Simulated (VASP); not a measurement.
# TlIO3 (R3m) in VASP: notebook

The runs below take TlIO3 through single point, with r2SCAN.

All numbers are computed with VASP 6.6.1; they aren't measurements. Logs are shortened: lines on timing, memory, paths and dates and some standing lists are left out, and cuts for length are marked.

## (1) The cell of the first run

Symmetry: R3m, No. 160, trigonal system. Conventional cell: a = 6.302 Å, b = 6.302 Å, c = 7.966 Å, α = 90.00°, β = 90.00°, γ = 120.00°. Within 4.1 Å of Tl (site symmetry 3m) lie 12 O at 2.94 to 3.57 Å and 8 I at 3.85 to 4.04 Å. I (site symmetry 3m) has 3 O at 1.82 Å within 2.4 Å. O (site symmetry m) has 1 I at 1.82 Å within 2.4 Å.

## (2) Single point, r2SCAN

The input, POSCAR:

```
TlIO3
1.0
    3.1507925805      1.8191109445      2.6554335853
   -3.1507925805      1.8191109445      2.6554335853
    0.0000000000     -3.6382218890      2.6554335853
Tl I O
1 1 3
Direct
    0.0087508500      0.0087508500      0.0087508500
    0.5018673300      0.5018673300      0.5018673300
    0.9032876500      0.4618970900      0.4618970900
    0.4618970900      0.9032876500      0.4618970900
    0.4618970900      0.4618970900      0.9032876500
```

The input, INCAR.step1:

```
SYSTEM = TlIO3
ALGO = Normal
EDIFF = 1E-4
ENCUT = 520
GGA = PE
ISMEAR = 0
LASPH = .True.
LCHARG = .False.
LREAL = .False.
LWAVE = .True.
NBANDS = 27
NELM = 60
PREC = Accurate
SIGMA = 0.1
```

The input, INCAR.step2:

```
SYSTEM = TlIO3
ALGO = Normal
EDIFF = 1E-7
ENCUT = 520
ISIF = 2
ISMEAR = 0
ISTART = 1
LASPH = .True.
LCHARG = .False.
LMIXTAU = .True.
LREAL = .False.
LWAVE = .False.
METAGGA = R2SCAN
NBANDS = 27
NELM = 60
PREC = Accurate
SIGMA = 0.1
```

The input, KPOINTS:

```
k-points
0
Gamma
  6 6 6
  0 0 0
```

Potentials or basis: VASP PAW PBE potentials, release 64 (Tl_d, I, O).

Started as:

```console
cat potpaw_PBE.64/Tl_d/POTCAR potpaw_PBE.64/I/POTCAR potpaw_PBE.64/O/POTCAR > POTCAR
cp INCAR.step1 INCAR
mpirun -np 1 vasp_std > vasp.out
cp INCAR.step2 INCAR
mpirun -np 1 vasp_std > vasp.out
```

OUTCAR:

```text
SYSTEM = TlIO3
   EDIFF = 1E-7
   ENCUT = 520
   ISIF = 2
   ISMEAR = 0
   ISTART = 1
   LASPH = .True.
   LREAL = .False.
   METAGGA = R2SCAN
   NELM = 60
   PREC = Accurate

 ion  position               nearest neighbor table
   1  0.009  0.009  0.009-   5 2.94   4 2.94   3 2.94
   2  0.502  0.502  0.502-   5 1.82   4 1.82   3 1.82   5 2.72   4 2.72   3 2.72
   3  0.903  0.462  0.462-   2 1.82   2 2.72   1 2.94
   4  0.462  0.903  0.462-   2 1.82   2 2.72   1 2.94
   5  0.462  0.462  0.903-   2 1.82   2 2.72   1 2.94

  LATTYP: Found a trigonal (rhomboedric) cell.
 ALAT       =     4.5042186936
 COS(alpha) =     0.0213425950

  Lattice vectors:

 A1 = (   3.1507925805,   1.8191109445,   2.6554335853)
 A2 = (  -3.1507925805,   1.8191109445,   2.6554335853)
 A3 = (   0.0000000000,  -3.6382218890,   2.6554335853)

Analysis of symmetry for initial positions (statically):
=====================================================================
 Subroutine PRICEL returns:
 Original cell was already a primitive cell.

 Routine SETGRP: Setting up the symmetry group for a
 trigonal (rhombohedral) supercell.

 Subroutine GETGRP returns: Found  6 space group operations
 (whereof  6 operations were pure point group operations)
 out of a pool of 12 trial point group operations.

The static configuration has the point symmetry C_3v.

Analysis of symmetry for dynamics (positions and initial velocities):
=====================================================================
 Subroutine PRICEL returns:
 Original cell was already a primitive cell.

 Routine SETGRP: Setting up the symmetry group for a
 trigonal (rhombohedral) supercell.

 Subroutine GETGRP returns: Found  6 space group operations
 (whereof  6 operations were pure point group operations)
 out of a pool of 12 trial point group operations.

The dynamic configuration has the point symmetry C_3v.

 Subroutine INISYM returns: Found  6 space group operations
 (whereof  6 operations are pure point group operations),
 and found     1 'primitive' translations

----------------------------------------------------------------------------------------

                                     Primitive cell

  volume of cell :      91.3200

  direct lattice vectors                    reciprocal lattice vectors
     3.150792581  1.819110944  2.655433585     0.158690230  0.091619847  0.125528778
    -3.150792581  1.819110944  2.655433585    -0.158690230  0.091619847  0.125528778
     0.000000000 -3.638221889  2.655433585     0.000000000 -0.183239694  0.125528778

  length of vectors
     4.504218694  4.504218694  4.504218694     0.222113169  0.222113169  0.222113169

  position of ions in fractional coordinates (direct lattice)
     0.008750850  0.008750850  0.008750850
     0.501867330  0.501867330  0.501867330
     0.903287650  0.461897090  0.461897090
     0.461897090  0.903287650  0.461897090
     0.461897090  0.461897090  0.903287650

  ion indices of the primitive-cell ions
   primitive index   ion index
                 1           1
                 2           2
                 3           3
                 4           4
                 5           5

----------------------------------------------------------------------------------------

 KPOINTS: k-points

Automatic generation of k-mesh.
 Grid dimensions read from file:
 generate k-points for:    6    6    6

 Generating k-lattice:

  Cartesian coordinates                     Fractional coordinates (reciprocal lattice)
     0.026448372  0.015269975  0.020921463     0.166666667  0.000000000  0.000000000
    -0.026448372  0.015269975  0.020921463     0.000000000  0.166666667  0.000000000
     0.000000000 -0.030539949  0.020921463     0.000000000  0.000000000  0.166666667

  Length of vectors
     0.037018861  0.037018861  0.037018861

  Shift w.r.t. Gamma in fractional coordinates (k-lattice)
     0.000000000  0.000000000  0.000000000

 Subroutine IBZKPT returns following result:
 ===========================================

 Found     32 irreducible k-points:

 Following reciprocal coordinates:
            Coordinates               Weight
  0.000000  0.000000  0.000000      1.000000
  0.166667 -0.000000  0.000000      6.000000
  0.333333  0.000000 -0.000000      6.000000
  0.500000  0.000000  0.000000      3.000000
  0.166667  0.166667  0.000000      6.000000
  0.333333  0.166667  0.000000     12.000000
[... 16 lines left out ...]
  0.500000  0.500000  0.166667      6.000000
 -0.333333  0.500000  0.166667     12.000000
 [... further k-points ...]
   k-points           NKPTS =     32   k-points in BZ     NKDIM =     32   number of bands    NBANDS=     27
   number of dos      NEDOS =    301   number of ions     NIONS =      5
   total plane-waves  NPLWV =  46656
   dimension x,y,z NGX =    36 NGY =   36 NGZ =   36
   dimension x,y,z NGXF=    72 NGYF=   72 NGZF=   72
   ions per type =               1   1   3
   NGX,Y,Z   is equivalent  to a cutoff of  13.29, 13.29, 13.29 a.u.
   NGXF,Y,Z  is equivalent  to a cutoff of  26.57, 26.57, 26.57 a.u.
 SYSTEM =  TlIO3
   PREC   = accura    normal or accurate (medium, high low for compatibility)
   ISTART =      1    job   : 0-new  1-cont  2-samecut
   ICHARG =      0    charge: 1-file 2-atom 10-const
   ISPIN  =      1    spin polarized calculation?
   LNONCOLLINEAR =      F non collinear calculations
   LSORBIT =      F    spin-orbit coupling
   LASPH  =      T    aspherical Exc in radial PAW
   ENCUT  =  520.0 eV  38.22 Ry    6.18 a.u.   8.37  8.37  8.37*2*pi/ulx,y,z
   NELM   =     60;   NELMIN=  2; NELMDL=  0     # of ELM steps
   EDIFF  = 0.1E-06   stopping-criterion for ELM
   LREAL  =      F    real-space projection
   EDIFFG = 0.1E-05   stopping-criterion for IOM
   NSW    =      0    number of steps for IOM
   IBRION =     -1    ionic relax: 0-MD 1-quasi-New 2-CG
   NFREE  =      0    steps in history (QN), initial steepest desc. (CG)
   ISIF   =      2    stress and relaxation
   ISYM   =      2    0-nonsym 1-usesym 2-fastsym
   POTIM  = 0.5000    time-step for ionic-motion
   TEBEG  =    0.0;   TEEND  =   0.0 temperature during run
   PSTRESS=    0.0 pullay stress
   NELECT =      38.0000    total number of electrons
   NUPDOWN=      -1.0000    fix difference up-down
   EMIN   =  10.00;   EMAX   =-10.00  energy-range for DOS
   EFERMI =   0.00;   METHOD = LEGACY
   ISMEAR =     0;   SIGMA  =   0.10  broadening in eV -4-tet -1-fermi 0-gaus
   EFERMI_NEDOS =   21; number of points for ismear=-14 and -15
   IALGO  =     38    algorithm
   IMIX   =      4    mixing-type and parameters
     AMIX     =   0.40;   BMIX     =  1.00
     AMIX_MAG =   1.60;   BMIX_MAG =  1.00
  volume/ion in A,a.u.               =      18.26       123.25
  Fermi-wavevector in a.u.,A,eV,Ry     =   1.222215  2.309651 20.324499  1.493809
  Thomas-Fermi vector in A             =   2.357369
   LORBIT       =      0    0 simple, 1 ext, 2 COOP (PROOUT), +10 PAW based schemes
   METAGGA = R2SCAN    functional components
   LHFCALC =     F    Hartree Fock is set to
   AEXX    =    0.0000 exact exchange contribution
   IVDW    =     0    specifies the selected vdW correction
   LEPSILON=     F    determine dielectric tensor
   LRPA    =     F    only Hartree local field effects (RPA)
 non-spin polarized calculation
 Gauss-broadening in eV      SIGMA  =   0.10
  energy-cutoff  :      520.00
  volume of cell :       91.32
 maximum number of plane-waves:      2482
 NGX is ok and might be reduce to    36
   NGX = 17   NGY = 17   NGZ = 17

 number of electron      37.9999996 magnetization

 Free energy of the ion-electron system (eV)
  ---------------------------------------------------
  ext. energy  EPLUGINS =         0.00000000
  ---------------------------------------------------
  free energy    TOTEN  =       -98.65047868 eV

  energy without entropy =      -98.65047868  energy(sigma->0) =      -98.65047868

 E-fermi :   3.2489     XC(G=0): -10.0611

 val. band max:        2.8243813655   @ k =   0.5000   0.5000   0.5000
 cond. band min:       5.8889578044   @ k =   0.5000   0.5000   0.5000
 fundamental gap:      3.0645764388
 Fermi energy:         3.2489264900

 k-point     1 :       0.0000    0.0000    0.0000
  band No.  band energies     occupation
      1     -18.3559      2.00000
      2     -15.4163      2.00000
      3     -15.4163      2.00000
      4      -6.8034      2.00000
      5      -6.5482      2.00000
      6      -6.5482      2.00000
[... 19 lines left out ...]
     26      13.3134      0.00000
     27      13.3134      0.00000

 k-point     2 :       0.1667   -0.0000    0.0000
  band No.  band energies     occupation
      1     -18.3142      2.00000
      2     -15.4779      2.00000
      3     -15.4148      2.00000
      4      -7.0877      2.00000
      5      -6.5519      2.00000
      6      -6.5268      2.00000
[... 19 lines left out ...]
     26      13.3339      0.00000
     27      13.7319      0.00000

 k-point     3 :       0.3333    0.0000   -0.0000
  band No.  band energies     occupation
      1     -18.2247      2.00000
      2     -15.6080      2.00000
      3     -15.4118      2.00000
      4      -7.4980      2.00000
      5      -6.5553      2.00000
      6      -6.5379      2.00000
[... 19 lines left out ...]
     26      13.7388      0.00000
     27      13.7817      0.00000

 k-point     4 :       0.5000    0.0000    0.0000
  band No.  band energies     occupation
      1     -18.1764      2.00000
      2     -15.6770      2.00000
      3     -15.4103      2.00000
      4      -7.6609      2.00000
      5      -6.5542      2.00000
      6      -6.5476      2.00000
[... 19 lines left out ...]
     26      13.8601      0.00000
     27      14.0562      0.00000
[... 516 lines left out ...]
      4      -7.9959      2.00000
      5      -6.5431      2.00000
      6      -6.5320      2.00000
[... 19 lines left out ...]
     26      14.3305      0.00000
     27      14.7031      0.00000

 k-point    23 :       0.5000    0.5000    0.1667
  band No.  band energies     occupation
      1     -17.9698      2.00000
      2     -15.7222      2.00000
      3     -15.5989      2.00000
      4      -8.7494      2.00000
      5      -6.5250      2.00000
      6      -6.5213      2.00000
[... 19 lines left out ...]
     26      15.0156      0.00000
     27      15.4296      0.00000

 k-point    24 :      -0.3333    0.5000    0.1667
  band No.  band energies     occupation
      1     -18.0130      2.00000
      2     -15.6983      2.00000
      3     -15.5764      2.00000
      4      -8.5689      2.00000
      5      -6.5398      2.00000
      6      -6.5200      2.00000
[... 19 lines left out ...]
     26      14.7759      0.00000
     27      15.5674      0.00000

 [... further k-points ...]
[... 5 lines left out ...]
  --------------------------------------------------------------------------------------
  -------------------------------------------------------------------------------------
  Total        0.0628350      0.0628350      0.0845578     -0.0000000     -0.0000000      0.0000000
  in kB        1.1024190      1.1024190      1.4835382     -0.0000000     -0.0000000      0.0000000
  external PRESSURE =       1.2294587 kB  Pullay stress =       0.0000000 kB

 VOLUME and BASIS-vectors are now :
 -----------------------------------------------------------------------------
  energy-cutoff  :      520.00
  volume of cell :       91.32
      direct lattice vectors                 reciprocal lattice vectors
     3.150792581  1.819110944  2.655433585     0.158690230  0.091619847  0.125528778
    -3.150792581  1.819110944  2.655433585    -0.158690230  0.091619847  0.125528778
     0.000000000 -3.638221889  2.655433585     0.000000000 -0.183239694  0.125528778

 POSITION                                       TOTAL-FORCE (eV/Angst)
 -----------------------------------------------------------------------------------
      0.00000      0.00000      0.06971         0.000000      0.000000      0.001753
      0.00000      0.00000      3.99803         0.000000     -0.000000     -0.015036
      1.39073      0.80294      4.85169         0.004502      0.002599      0.004428
     -1.39073      0.80294      4.85169        -0.004502      0.002599      0.004428
      0.00000     -1.60588      4.85169         0.000000     -0.005199      0.004428
 -----------------------------------------------------------------------------------
    total drift:                               -0.000000      0.000001      0.000181

  FREE ENERGIE OF THE ION-ELECTRON SYSTEM (eV)
  ---------------------------------------------------
  free  energy   TOTEN  =       -98.6504786791 eV

  energy  without entropy=      -98.6504786791  energy(sigma->0) =      -98.65047868
```

Run time: 4.8 min. Hardware: 1 thread of Intel Xeon Platinum 8259CL at 2.50GHz (Skylake/Cascade Lake), shared host; peak memory 0.26 GiB.

What came out:

```yaml
Free_energy: -98.6505 eV
Pressure: 0.1 GPa
Largest_force: 0.015 eV/Å
Band_gap_on_the_k_mesh: 3.06 eV
```

Forces on the atoms (eV/Å):
```
Tl   0.000  0.000  0.002
I    0.000  0.000 -0.015
O    0.005  0.003  0.004
O   -0.005  0.003  0.004
O    0.000 -0.005  0.004
```

Levels at points of the mesh, in eV from the valence-band top:
| k point | band 17 | band 18 | band 19 | band 20 | band 21 | band 22 |
| --- | --- | --- | --- | --- | --- | --- |
| (0.00, 0.00, 0.00) | -1.59 | -1.48 | -1.23 | 6.97 | 7.22 | 7.22 |
| (0.50, 0.00, 0.00) | -1.21 | -1.18 | -0.22 | 4.43 | 4.74 | 6.79 |
| (0.50, 0.50, 0.00) | -0.87 | -0.84 | -0.26 | 3.75 | 4.41 | 5.95 |
| (0.50, 0.50, 0.50) | -1.07 | -0.72 | 0.00 | 3.06 | 3.06 | 4.26 |

Caveat: the PAW data sets were made with another functional, which shifts forces and pressure a little; spin-orbit coupling is left out, which moves the levels of the heavy elements.

(Continued in part 2 of 2.)
